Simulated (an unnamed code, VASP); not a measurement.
# MoSe2 in two plane-wave programs, part 2 of 2

Aim: how closely do two programs agree when they are given the same cell, functional and k mesh? Of the first pair: The structure shown is the start of the unnamed-code relaxation below; VASP solves that cell, so the two are compared at the walk's first step.

VASP 6.6.1 and the unnamed code.

So far: The structure; the unnamed code: relaxation, PBE; VASP: single point, PBE, start cell, pair 1.

## 3. VASP: single point, PBE, start cell, pair 1 (continued)

Level of this step: PBE, no spin polarisation; plane waves and PAW (Mo_sv, Se) (VASP).

Numbers of over 12 decimals in the logs are rounded to 6 here.

From OUTCAR (step 3):

```text
ion  position               nearest neighbor table
   1  1.000  0.667  0.322-   2 2.51   3 2.51   2 2.51   3 2.51   2 2.51   3 2.51
   2  0.000  0.000  0.376-   1 2.51   1 2.51   1 2.51
   3  0.000  0.000  0.267-   1 2.51   1 2.51   1 2.51

  LATTYP: Found a hexagonal cell.
 ALAT       =     3.2531078534
 C/A-ratio  =     9.3655314772

 Subroutine GETGRP returns: Found 12 space group operations
 (whereof  6 operations were pure point group operations)

The static configuration has the point symmetry C_3v.
 The point group associated with its full space group is D_3h.

 Found     30 irreducible k-points:

   k-points           NKPTS =     30   k-points in BZ     NKDIM =     30   number of bands    NBANDS=     19

   dimension x,y,z NGX =    24 NGY =   40 NGZ =  200
   dimension x,y,z NGXF=    48 NGYF=   80 NGZF=  400

   ENCUT  =  400.0 eV  29.40 Ry    5.42 a.u.   5.30  9.19 49.68*2*pi/ulx,y,z

   NELECT =      26.0000    total number of electrons

 k-points in reciprocal lattice and weights: Automatic mesh
   0.00000000  0.00000000  0.00000000       0.004
   0.06250000  0.00000000  0.00000000       0.023
   0.12500000  0.00000000  0.00000000       0.023
   0.18750000  0.00000000  0.00000000       0.023
   0.25000000  0.00000000  0.00000000       0.023
   0.31250000 -0.00000000  0.00000000       0.023
   0.37500000  0.00000000  0.00000000       0.023
   0.43750000  0.00000000  0.00000000       0.023
   0.50000000  0.00000000  0.00000000       0.012
[...]
-0.37500000  0.25000000  0.00000000       0.023
   0.00000000  0.31250000  0.00000000       0.023

 dipolmoment           0.000000      0.000000      0.000006 electrons x Angstroem

 average (electrostatic) potential at core
       1 -84.3217       2 -60.9275       3 -60.9275

 E-fermi :  -2.0479

 k-point     1 :       0.0000    0.0000    0.0000
  band No.  band energies     occupation
    ...
      9      -4.9496      2.00000
     10      -4.8109      2.00000
     11      -3.9158      2.00000
     12      -3.9157      2.00000
     13      -3.2190      2.00000
     14       0.2097      0.00000
     15       0.2097      0.00000
     16       0.4602      0.00000
     17       0.4602      0.00000
     18       1.8546      0.00000
    ...

 k-point     2 :       0.0625    0.0000    0.0000
  band No.  band energies     occupation
    ...
      9      -5.2252      2.00000
     10      -4.7818      2.00000
     11      -4.2326      2.00000
     12      -3.7290      2.00000
     13      -3.2570      2.00000
     14      -0.2260      0.00000
     15      -0.2228      0.00000
     16       0.1918      0.00000
     17       0.4597      0.00000
     18       2.1738      0.00000
    ...

 k-point     3 :       0.1250    0.0000    0.0000
  band No.  band energies     occupation
    ...
      9      -5.8684      2.00000
     10      -5.1833      2.00000
     11      -4.4365      2.00000
     12      -3.6757      2.00000
     13      -3.5040      2.00000
     14      -0.9735      0.00000
     15      -0.5309      0.00000
     16      -0.3633      0.00000
     17       0.9587      0.00000
     18       2.8194      0.00000
    ...

  Total        2.1858309      2.1858307      1.4716245     -0.0000000      0.0000000      0.0000000
  in kB       12.5420546     12.5420531      8.4440174     -0.0000000      0.0000000      0.0000000
  external PRESSURE =      11.1760417 kB  Pullay stress =       0.0000000 kB

  energy-cutoff  :      400.00
  volume of cell :      279.23
      direct lattice vectors                 reciprocal lattice vectors
     3.253108000  0.000000000  0.000000000     0.307398340 -0.532429576  0.000000000
     4.879662000  2.817274000  0.000000000     0.000000000  0.354953050  0.000000000
     0.000000000  0.000000000 30.467084000     0.000000000  0.000000000  0.032822308

 POSITION                                       TOTAL-FORCE (eV/Angst)
 -----------------------------------------------------------------------------------
      6.50622      1.87818      9.80259        -0.000000     -0.000000      0.000000
      0.00000      0.00000     11.46937         0.000000      0.000000      0.478770
      0.00000      0.00000      8.13582         0.000000      0.000000     -0.478770
 -----------------------------------------------------------------------------------
    total drift:                                0.000008     -0.000605      0.000172

  FREE ENERGIE OF THE ION-ELECTRON SYSTEM (eV)
  ---------------------------------------------------
  free  energy   TOTEN  =       -19.9381346022 eV

  energy  without entropy=      -19.9381345911  energy(sigma->0) =      -19.93813460

 vacuum level on the upper side and lower side of the slab         2.458         2.458

 total charge
# of ion       s       p       d       tot
------------------------------------------
    1        2.279   6.197   3.983  12.460
    2        1.478   2.344   0.066   3.889
    3        1.478   2.344   0.066   3.889
--------------------------------------------------
tot          5.235  10.886   4.116  20.238

[... 3 further parts left out ...]
```

## 4. Differences

Known differences besides the potentials themselves: the unnamed code cuts the interaction across the vacuum, VASP repeats the sheet with a dipole correction (LDIPOL); the data sets hold 46 valence electrons in the unnamed code (on its default PAW (the set named soft_2) files) and 26 in VASP; the cutoff is 420 eV in the unnamed code and 400 eV in VASP. Total energies have different zeros and are not compared.

Forces (eV/Å; atoms numbered as in POSCAR):

```
atom       unnamed x, y, z          VASP x, y, z
 Mo1   0.000, 0.000, 0.000   0.000, 0.000, 0.000
 Se2   0.000, 0.000, 0.437   0.000, 0.000, 0.479
 Se3  0.000, 0.000, -0.437  0.000, 0.000, -0.479
```

The forces differ by 20 meV/Å r.m.s., which is 8.7 % of the r.m.s. force of 0.226 eV/Å (both taken over all components). Where the cell holds vacuum, a pressure given here is an average over it and none of the material.

## 5. The unnamed code: relaxation, PBE

This run makes the geometry at which the two programs are then compared.

The structure compared here is the end of the unnamed-code relaxation.

This is the run of step 2 again, met here at its other cell.

## 6. VASP: single point, PBE, relaxed cell, pair 2

The same cell, functional, mesh and smearing now go to VASP, with its own data sets.

Contents of INCAR:

```
SYSTEM = MoSe2
PREC = Accurate
ENCUT = 400
EDIFF = 1E-06
NELM = 120
ISMEAR = -1
SIGMA = 0.05
LREAL = .FALSE.
ALGO = Normal
GGA = PE
NBANDS = 19
LASPH = .TRUE.
LORBIT = 11
LWAVE = .FALSE.
LCHARG = .FALSE.
ISIF = 2
LDIPOL = .TRUE.
IDIPOL = 3
DIPOL = 0.5 0.5 0.322
LVHAR = .TRUE.
GGA_COMPAT = .FALSE.
EFERMI = MIDGAP
NELMDL = -8
KPAR = 2
```

Contents of POSCAR:

```
MoSe2
1.0
    3.3197577464      0.0000000000      0.0000000000
    4.9796366196      2.8749945428      0.0000000000
    0.0000000000      0.0000000000     30.4670840133
Mo Se
1 2
Direct
    0.0000000000      0.6666666667      0.3217437677
    0.0000000000      0.0000000000      0.3765223112
    0.0000000000      0.0000000000      0.2669652241
```

Contents of KPOINTS:

```
Automatic mesh
0
Gamma
16 16 1
0 0 0
```

PAW data sets: Mo_sv and Se (PBE family, release 64).

On the command line:

```bash
mpirun -np 2 vasp_std
```

Log:

```text
[... set-up lines as in an earlier step ...]
 entering main loop
       N       E                     dE             d eps       ncg     rms          rms(c)
DAV:   1     0.130707877252E+03    0.13071E+03   -0.11393E+04  1620   0.821E+02
DAV:   2    -0.951132570268E+01   -0.14022E+03   -0.13718E+03  1643   0.189E+02
DAV:   3    -0.209143818519E+02   -0.11403E+02   -0.11355E+02  1587   0.501E+01
DAV:   4    -0.210334184933E+02   -0.11904E+00   -0.11853E+00  1481   0.563E+00
[...]
DAV:  24    -0.199872144375E+02   -0.22399E-05   -0.48751E-08   921   0.982E-04    0.195E-04
DAV:  25    -0.199872154505E+02   -0.10130E-05   -0.87415E-09   795   0.376E-04    0.104E-04
DAV:  26    -0.199872158489E+02   -0.39835E-06   -0.43815E-09   764   0.239E-04
   1 F= -.19987216E+02 E0= -.19987216E+02  d E =-.246404E-07
```

From OUTCAR (step 6):

```text
  Total       -0.0254796     -0.0254796      0.0002332     -0.0000000      0.0000000      0.0000000
  in kB       -0.1403875     -0.1403875      0.0012850     -0.0000000      0.0000000      0.0000000
  external PRESSURE =      -0.0931634 kB  Pullay stress =       0.0000000 kB

 POSITION                                       TOTAL-FORCE (eV/Angst)
 -----------------------------------------------------------------------------------
      3.31976      1.91666      9.80259         0.000000     -0.000000      0.000000
      0.00000      0.00000     11.47154        -0.000000      0.000000      0.036515
      0.00000      0.00000      8.13365        -0.000000      0.000000     -0.036515
 -----------------------------------------------------------------------------------
    total drift:                                0.000028      0.000010      0.000037

  FREE ENERGIE OF THE ION-ELECTRON SYSTEM (eV)
  ---------------------------------------------------
  free  energy   TOTEN  =       -19.9872158489 eV

  energy  without entropy=      -19.9872158242  energy(sigma->0) =      -19.98721584

[... 1 part as in an earlier step ...]

[... 2 further parts left out ...]
[key lines of the parts left out:]
E-fermi :  -2.2270
```

## 7. Side by side

What differs besides the data sets and the points named for the pairs above, as far as they apply: the data sets hold 46 valence electrons in the unnamed code (on its default PAW (the set named soft_2) files) and 26 in VASP. Total energies have different zeros and are not compared.

Both answers:

```csv
quantity,unnamed code,VASP,difference
gap on the k mesh (eV),1.532,1.533,-0.001
```

The largest component of a force difference here is 37 meV/Å. A gap on the mesh is an upper bound, since the band edges may lie between its points. Where the cell holds vacuum, a pressure given here is an average over it and none of the material.

## 8. Results

* r.m.s. force difference (single point, PBE, start cell, pair 1): 8.7 % of the r.m.s. force
* r.m.s. force difference (single point, PBE, relaxed cell, pair 2): 17 meV/Å

The r.m.s. force difference is 8.7 % of the r.m.s. force (single point, PBE, start cell, pair 1), beyond the 3 % picked in this series as the mark of a large difference. The data sets hold unlike numbers of valence electrons (46 in the unnamed code and 26 in VASP), so part of the differences may come from the potentials. What causes the difference of the single point, PBE, start cell, pair 1 pair stays open here. What causes the difference of the single point, PBE, relaxed cell, pair 2 pair stays open here. Such differences can come from data sets, numerical settings and the points named under the comparisons, not from the functional's error against experiment.

[Lines on the potential files, build, host, timing and source positions are cut from VASP's logs without a mark.]

[Logs are printed without paths, hosts, clocks, repeated set-up lines and the standing remarks that a program may print on its own settings, such as how far it seeks lower states.]

[Hosts, paths, dates, database ids (printed as entryN), source tags and the programs' standing remarks are cut or masked in the printed files.]

[VASP runs that did not converge can be left out without a line of their own.]
